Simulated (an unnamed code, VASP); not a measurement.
# MnSe: VASP beside the unnamed code

Aim: how closely do two programs agree when they are given the same cell, functional and k mesh? The cell is taken from a series of runs on this material, whose earlier steps may have relaxed, scaled, displaced or heated it; both programs get it as it stands.

Method: plane waves, with VASP 6.6.1 beside it; r2SCAN0, in the unnamed code.

## 1. Set-up

Symmetry: F-43m, No. 216, cubic system. The conventional cell has a = 5.820 Å, b = 5.820 Å, c = 5.820 Å, α = 90.00°, β = 90.00°, γ = 90.00°. Nearest to Mn lie 4 Se at 2.52 Å. Se has 4 Mn at 2.52 Å nearest. Farther neighbours and most contacts between anions are not listed.

Coordinates:

```cif
data_structure
_symmetry_space_group_name_H-M 'P 1'
_symmetry_Int_Tables_number 1
_cell_length_a 4.1154
_cell_length_b 4.1154
_cell_length_c 7.1280
_cell_angle_alpha 73.221
_cell_angle_beta 73.221
_cell_angle_gamma 60.000
_cell_volume 98.57
loop_
_atom_site_label
_atom_site_type_symbol
_atom_site_fract_x
_atom_site_fract_y
_atom_site_fract_z
_atom_site_occupancy
Mn1 Mn 0.50000 0.50000 0.50000 1
Mn2 Mn 0.00000 0.00000 0.00000 1
Se3 Se 0.12500 0.12500 0.62500 1
Se4 Se 0.62500 0.62500 0.12500 1
```

## 2. The unnamed code: single point, r2SCAN0

The unnamed code runs on its default PAW (the set named soft_2) files.

A single point takes one fixed geometry, so differences don't come from the geometry; what else differs is listed under the comparison.

The input, input.yaml:

```yaml
crystal:
  lattice:
    - [0.0, -2.91, -2.91]
    - [-2.91, 0.0, -2.91]
    - [2.91, 2.91, -5.82]
  atoms:
    - { symbol: Mn, position: [0.5, 0.5, 0.5], spin: 4.5 }
    - { symbol: Mn, position: [0.0, 0.0, 0.0], spin: -4.5 }
    - { symbol: Se, position: [0.125, 0.125, 0.625] }
    - { symbol: Se, position: [0.625, 0.625, 0.125] }
magnetization:
  spin_polarized: true
kpoints:
  mp_grid: { grid: [6, 6, 6] }
hamiltonian:
  xc: r2scan0
scf:
  occupations: { method: fermi_dirac, width: 0.05 }
output:
  eigenvalues: true
```

Command:

```console
> dft run input.yaml --threads 4 --pin off --max-ram 8192MiB --backend cpu --events-out ev --progress --plain --runs-dir out
```

Numbers of over 12 decimals in the logs are rounded to 6 here.

Output:

```text
Engine: dft, aarch64-unknown-linux-gnu
Pseudopotentials: kind: paw
Pseudopotential: Mn, paw, valence charge 15, recommended cutoff 500 eV (meta_gga), Mn.paw
Pseudopotential: Se, paw, valence charge 16, recommended cutoff 500 eV (meta_gga), Se.paw
Functional definition: r2SCAN0
  parameter a = 0.25
  parameter k0 = 0.174
  parameter k1 = 0.065
  parameter a1 = 4.9479
  exchange = (1 - a)*r2scan_x(k0 = k0, k1 = k1, a1 = a1) + a*exact_x
  correlation = r2scan_c
Crystal: 4 atoms, lattice volume = 98.569 Å³
Basis set: ecut = 500 eV, 2467 PW (Γ), exchange–correlation on 128×128×216 points (64 copies of the dense FFT grid, shifted against one another)
Bands: 43, of which v1, the nominal top of the filled ones, is band 31 counted from 1 (30 counted from 0)
Symmetry: 6 space group operations
Space group: R3m (ITA 160), of the structure as read, at distance tolerance 4.6e-5 Å
Magnetic group: BNS 160.68 (UNI 1298), of the structure as read, at distance tolerance 4.6e-5 Å
k-points: 32 of 216 (time reversal used)
Non-local potential: Mn, projectors of the file, l = 0: 3, l = 1: 2, l = 2: 3, l = 3: 1
Non-local potential: Se, projectors of the file, l = 0: 2, l = 1: 2, l = 2: 3, l = 3: 1
PAW form: soft (Blöchl's): semilocal exchange-correlation on the pseudo side does not see the compensation charge
PAW frozen core: Mn, regenerated for the run's functional, and the local potential with it (the file was generated under x = pbe(κ = 0.804, μ = 0.219515), c = pbe(β = 0.066725))
PAW frozen core: Se, regenerated for the run's functional, and the local potential with it (the file was generated under x = pbe(κ = 0.804, μ = 0.219515), c = pbe(β = 0.066725))
PAW one-centre angular grid: Mn, 590 points (default); XC on 160 Gauss nodes
PAW one-centre angular grid: Se, 590 points (default); XC on 160 Gauss nodes
Initial density: superposition of atomic densities (chi_scale 0.1, normalization cell, long waves kept (reshape's long-wave potential 0.00 eV rms))
Starting moments: Σ|m| = 9 μB on 2 of 4 sites
Starting magnetic order: antiferromagnet; a translation exchanges its spin sublattices: spin-degenerate at every k-point
Initial wavefunctions: pseudopotential atomic-orbital guess
Functional: x = r2scan, c = r2scan; τ floored in thin density (d = 2e-4 eV/Å³), warm-up for x = 0.75 r2scan + 0.25 exact, c = r2scan; τ floored in thin density (d = 2e-4 eV/Å³)
the translation (0.5, 0.5, 0.5) carries every atom to within crystal.symmetry.tolerance of an atom of its element with the starting moment reversed, but both spin channels are solved: under a hybrid functional one channel is solved only on norm-conserving pseudopotentials (hamiltonian.pseudopotentials.kind)
iter 1 solved again at ethr=8.10e-2 eV; its pass at ethr=1.00e-1 eV (dr2=5.02e1 eV) is discarded
SCF iter   1: F=—  HF=-18771.667176 eV  |F-HF|=—  |Δ(HF+E_count)|=         —  Δρ=1.15e-1 (↑1.15e-1 ↓1.15e-1)  dr2=4.99e1  dr2_τ=2.35e-1  dr2_m=1.71e0  M=-0.000 μB ∫|m|=6.900 μB  β_m=0.30  ethr=8.10e-2  ⟨swp⟩=2.0  Hψ=13403  notcnv=0
preconditioner: auto → none  [insulator: Δε(μ)=0.149 eV  Ē_g=9.539 eV  σ=0.050 eV  W_gap=0.53  n_scr=28 (ndim 8)  ℏωp=19.1 eV  f_vac=0.035  D(μ)=2.75/eV (n_scr^D=22)]
SCF iter   2: F=—  HF=-18769.838896 eV  |F-HF|=—  |Δ(HF+E_count)|=    1.83e0  Δρ=6.00e-2 (↑6.00e-2 ↓6.00e-2)  dr2=1.22e1  dr2_τ=8.37e-2  dr2_m=2.43e-1  M=-0.000 μB ∫|m|=9.283 μB  β_m=1.00  ethr=8.05e-2  ⟨swp⟩=4.0  Hψ=7171  notcnv=0
SCF iter   3: F=—  HF=-18767.838208 eV  |F-HF|=—  |Δ(HF+E_count)|=    2.00e0  Δρ=2.48e-2 (↑2.48e-2 ↓2.48e-2)  dr2=1.29e0  dr2_τ=3.80e-2  dr2_m=2.50e-1  M=0.000 μB ∫|m|=9.499 μB  β_m=1.00  ethr=1.97e-2  ⟨swp⟩=4.0  Hψ=6691  notcnv=0
SCF iter   4: F=—  HF=-18768.285903 eV  |F-HF|=—  |Δ(HF+E_count)|=   4.48e-1  Δρ=2.93e-2 (↑2.93e-2 ↓2.93e-2)  dr2=3.38e0  dr2_τ=1.15e-2  dr2_m=2.86e-2  M=-0.000 μB ∫|m|=9.184 μB  β_m=0.30  ethr=2.09e-3  ⟨swp⟩=4.9  Hψ=9111  notcnv=0
SCF iter   5: F=—  HF=-18767.772408 eV  |F-HF|=—  |Δ(HF+E_count)|=   5.13e-1  Δρ=9.41e-3 (↑9.37e-3 ↓9.41e-3)  dr2=2.42e-1  dr2_τ=5.91e-3  dr2_m=2.42e-2  M=0.000 μB ∫|m|=9.407 μB  β_m=1.00  ethr=2.09e-3  ⟨swp⟩=4.1  Hψ=7178  notcnv=0
iter 6 solved again at ethr=9.23e-6 eV; its pass at ethr=3.90e-4 eV (dr2=5.72e-3 eV) is discarded
SCF iter   6: F=—  HF=-18767.794739 eV  |F-HF|=—  |Δ(HF+E_count)|=   2.23e-2  Δρ=1.78e-3 (↑1.78e-3 ↓1.69e-3)  dr2=5.61e-3  dr2_τ=4.09e-4  dr2_m=1.65e-3  M=-0.000 μB ∫|m|=9.450 μB  β_m=1.00  ethr=9.23e-6  ⟨swp⟩=4.0  Hψ=13495  notcnv=0  defer=2
SCF iter   7: F=—  HF=-18767.854277 eV  |F-HF|=—  |Δ(HF+E_count)|=   5.95e-2  Δρ=1.23e-3 (↑1.23e-3 ↓1.23e-3)  dr2=6.92e-3  dr2_τ=3.08e-5  dr2_m=8.25e-5  M=0.000 μB ∫|m|=9.465 μB  β_m=1.00  ethr=9.04e-6  ⟨swp⟩=3.0  Hψ=4892  notcnv=0  defer=1
SCF iter   8: F=—  HF=-18767.891073 eV  |F-HF|=—  |Δ(HF+E_count)|=   3.68e-2  Δρ=7.67e-4 (↑7.67e-4 ↓7.60e-4)  dr2=2.65e-3  dr2_τ=1.86e-5  dr2_m=5.16e-5  M=-0.000 μB ∫|m|=9.470 μB  β_m=0.30  ethr=9.04e-6  ⟨swp⟩=3.0  Hψ=5495  notcnv=0
[...]
spin-set hold released at iteration 8 (site moments contracting): the magnetisation degrees of freedom join the quasi-Newton model from the next iteration; the mixer history was flushed
[...]
SCF 1 stopped early in 11 iterations: F = -18767.931557 eV  dr2 = 7.56e-5
  greatest PAW one-centre occupation: 1.005 electrons in one spin orbital (limit 2), on the Mn atom at site 0 (counted from 0), in its partial waves of l = 1
Initial density: handed on by an earlier stage of this run
Starting moments: Σ|m| = 9 μB on 2 of 4 sites; this step starts from the density that it was given
Initial wavefunctions: those handed on with the density
Functional: x = 0.75 r2scan + 0.25 exact, c = r2scan; τ floored in thin density (d = 2e-4 eV/Å³)
Frozen-core exchange: fock
[...]
preconditioner: auto → none  [insulator: Δε(μ)=3.603 eV  Ē_g=12.541 eV  σ=0.050 eV  W_gap=1.00  n_scr=28 (ndim 8)  ℏωp=19.1 eV  f_vac=0.129  D(μ)=0.00/eV (n_scr^D=0)]
SCF iter   2: F=—  HF=-18765.039293 eV  |F-HF|=—  |Δ(HF+E_count)|=   5.90e-2  Δρ=7.75e-3 (↑7.75e-3 ↓7.73e-3)  dr2=1.04e-2  dr2_τ=9.59e-4  dr2_m=5.20e-2  M=0.000 μB ∫|m|=9.713 μB  β_m=0.65  ethr=1.22e-6  ⟨swp⟩=5.0  Hψ=9986  notcnv=0
SCF iter   3: F=—  HF=-18765.051252 eV  |F-HF|=—  |Δ(HF+E_count)|=   1.20e-2  Δρ=1.38e-3 (↑1.22e-3 ↓1.38e-3)  dr2=1.86e-3  dr2_τ=1.15e-4  dr2_m=1.08e-3  M=0.000 μB ∫|m|=9.735 μB  β_m=0.68  ethr=1.22e-6  ⟨swp⟩=4.6  Hψ=10330  notcnv=0
SCF iter   4: F=—  HF=-18765.050921 eV  |F-HF|=—  |Δ(HF+E_count)|=   3.31e-4  Δρ=4.54e-4 (↑4.54e-4 ↓2.19e-4)  dr2=2.90e-4  dr2_τ=3.45e-6  dr2_m=6.77e-5  M=0.000 μB ∫|m|=9.732 μB  β_m=0.65  ethr=1.22e-6  ⟨swp⟩=3.8  Hψ=7830  notcnv=0
SCF iter   5: F=—  HF=-18765.050829 eV  |F-HF|=—  |Δ(HF+E_count)|=   9.23e-5  Δρ=1.37e-4 (↑6.61e-5 ↓1.37e-4)  dr2=8.60e-5  dr2_τ=3.06e-7  dr2_m=2.67e-6  M=0.000 μB ∫|m|=9.732 μB  β_m=0.55  ethr=4.37e-7  ⟨swp⟩=3.5  Hψ=5893  notcnv=0
SCF iter   6: F=-18765.050796 eV  HF=-18765.050798 eV  |F-HF|=1.75e-6  |Δ(HF+E_count)|=   3.06e-5  Δρ=2.68e-5 (↑2.68e-5 ↓2.61e-5)  dr2=2.27e-6  dr2_τ=3.36e-8  dr2_m=2.30e-7  M=0.000 μB ∫|m|=9.732 μB  ethr=1.31e-7  ⟨swp⟩=3.3  Hψ=5153  notcnv=0  defer=4
SCF 2 stopped early in 6 iterations: F = -18765.050796 eV  dr2 = 2.27e-6
  greatest PAW one-centre occupation: 1.007 electrons in one spin orbital (limit 2), on the Mn atom at site 1 (counted from 0), in its partial waves of l = 1
hybrid outer 1: dexx = +8.457e-2 eV, tail = 3.43e-4 eV
Frozen-core exchange: fock
SCF iter   1: F=—  HF=-18765.051128 eV  |F-HF|=—  |Δ(HF+E_count)|=         —  Δρ=6.47e-5 (↑5.90e-5 ↓6.47e-5)  dr2=4.89e-6  dr2_τ=2.30e-7  dr2_m=1.51e-6  M=0.000 μB ∫|m|=9.732 μB  β_m=0.30  ethr=2.77e-6  ⟨swp⟩=4.4  Hψ=6232  notcnv=0
preconditioner: auto → none  [insulator: Δε(μ)=3.679 eV  Ē_g=12.645 eV  σ=0.050 eV  W_gap=1.00  n_scr=28 (ndim 8)  ℏωp=19.1 eV  f_vac=0.132  D(μ)=0.00/eV (n_scr^D=0)]
SCF iter   2: F=—  HF=-18765.051139 eV  |F-HF|=—  |Δ(HF+E_count)|=   1.11e-5  Δρ=4.84e-5 (↑4.75e-5 ↓4.84e-5)  dr2=3.15e-6  dr2_τ=5.26e-8  dr2_m=9.10e-7  M=0.000 μB ∫|m|=9.732 μB  β_m=0.59  ethr=7.30e-9  ⟨swp⟩=4.3  Hψ=8995  notcnv=0
SCF iter   3: F=—  HF=-18765.051140 eV  |F-HF|=—  |Δ(HF+E_count)|=   1.49e-7  Δρ=1.15e-5 (↑1.02e-5 ↓1.15e-5)  dr2=7.85e-7  dr2_τ=2.06e-8  dr2_m=1.52e-8  M=0.000 μB ∫|m|=9.732 μB  β_m=0.55  ethr=5.02e-9  ⟨swp⟩=4.1  Hψ=6376  notcnv=0
SCF iter   4: F=—  HF=-18765.051139 eV  |F-HF|=—  |Δ(HF+E_count)|=   1.34e-7  Δρ=5.08e-6 (↑5.08e-6 ↓4.99e-6)  dr2=1.05e-7  dr2_τ=1.49e-9  dr2_m=5.35e-9  M=0.000 μB ∫|m|=9.732 μB  β_m=0.62  ethr=1.05e-9  ⟨swp⟩=4.0  Hψ=5659  notcnv=0  defer=16
SCF iter   5: F=-18765.051139 eV  HF=-18765.051139 eV  |F-HF|=1.02e-8  |Δ(HF+E_count)|=   2.28e-8  Δρ=2.88e-6 (↑1.51e-6 ↓2.88e-6)  dr2=1.42e-8  dr2_τ=2.83e-10  dr2_m=2.87e-9  M=0.000 μB ∫|m|=9.732 μB  ethr=1.59e-10  ⟨swp⟩=4.4  Hψ=6947  notcnv=0  defer=12
SCF 3 converged in 5 iterations: F = -18765.051139 eV  dr2 = 1.42e-8
hybrid outer 2: dexx = +3.755e-6 eV, tail = 2.78e-7 eV, Δε = 4.76e-3 eV (about 2.18e-4 eV left of the loop's levels)
this state was not tested for a lower state beside it, because the functional holds exact exchange (a hybrid, or Hartree-Fock), whose exchange loop this test does not read (fock_operator); the stability check (scf.self_checks: high) cannot read this state: a pseudopotential is PAW: the check reads norm-conserving sets alone
hybrid SCF converged: 2 outer / 11 inner (+11 warm-up), last move |dexx| = 3.75e-6 eV, tail = 2.78e-7 eV
Magnetization: 0.0000 μB (31.0000 up, 31.0000 down)
Absolute magnetization: 9.7343 μB (∫|ρ↑−ρ↓|, with the PAW one-centre terms)
Spin contamination: 4.9789 ħ² per cell (⟨S²⟩ above its minimum at these occupations)
Per-site moments (μB) at R_I (Å): [(4.429422, 1.039555), (-4.429419, 1.039555), (0.021034, 1.039555), (-0.021032, 1.039555)]
Free energy (F): -18765.051140 eV
Frozen-core exchange: fock
Harris-Foulkes:  -18765.051140 eV  (|F-HF|=1.02e-8)
Internal energy: -18765.051140 eV  (E = F + TS)
E sigma→0 (E₀):  -18765.051140 eV
Fermi energy:    8.395213 eV
--- Per-component energies (eV) ---
  E_band       = -1721.297295
  E_kinetic    = 835.476998
  E_local      = -10275.962307  (includes V_loc(G=0)·N_el)
  E_nonlocal   = -680.574494
  E_hartree    = 4664.142245
  E_xc         = -317.974101
  E_vxc        = -400.060733  (∫ρ·V_xc dr)
  E_exx        = -296.915858  (= α·E_x^exact, valence–valence)
  E_paw        = -6279.266179  (= ΣΔE_a)
  E_vpaw       = 44.430859  (= ΣTr[D̂ρ^β])
  E_aug_tail   = -0.000443  (compensation charges beyond the density's cutoff)
  E_vtau       = 20.938107  (kinetic-family band-sum trace: ∫τ·v_τ [+ j·A + Jᵃ·Aᵃ] dr)
  E_ewald      = -6408.703058
  E_core_change = -5.273943  (= ΣΔE_core)
  E_smearing   = -0.000000  (= −TS)
  E_closure    = -0.000000  (closes the sum)
  Σ components = -18765.051140   (vs F -18765.051140, Δ=0.00e0)
--- Band table (eV; the first three rows and the last of 64) ---
  k-point 0 ↑: bands = [... 27 lower, 4.4391, 5.7410, 6.4998, 6.4998, 10.1796, 11.7933, 11.7933, 12.0182, ... 8 higher]
  k-point 1 ↑: bands = [... 27 lower, 4.4331, 5.4795, 6.4968, 6.4968, 10.4782, 11.8065, 11.8065, 12.0584, ... 8 higher]
  k-point 2 ↑: bands = [... 27 lower, 4.4212, 4.9537, 6.4909, 6.4909, 11.0981, 11.8309, 11.8309, 12.1573, ... 8 higher]
  k-point 31 ↓: bands = [... 27 lower, 3.2878, 3.8576, 4.5234, 4.7598, 10.7370, 11.2674, 11.8349, 12.0678, ... 8 higher]
```

Elapsed: 3.9 min, on 4 threads of Arm Neoverse V1, shared host; peak memory 6 GiB.

The column dr2 measures how far the density is from self-consistency, as an energy; F and HF (Harris–Foulkes) agree once it is small.

(Part 1 of 2 ends here.)

[Lines on the potential files, build, host, timing and source positions are cut from VASP's logs without a mark.]

[Logs are printed without paths, hosts, clocks, repeated set-up lines and the standing remarks that a program may print on its own settings, such as how far it seeks lower states.]

[Hosts, paths, dates, database ids (printed as entryN), source tags and the programs' standing remarks are cut or masked in the printed files.]

[VASP runs that did not converge can be left out without a line of their own.]
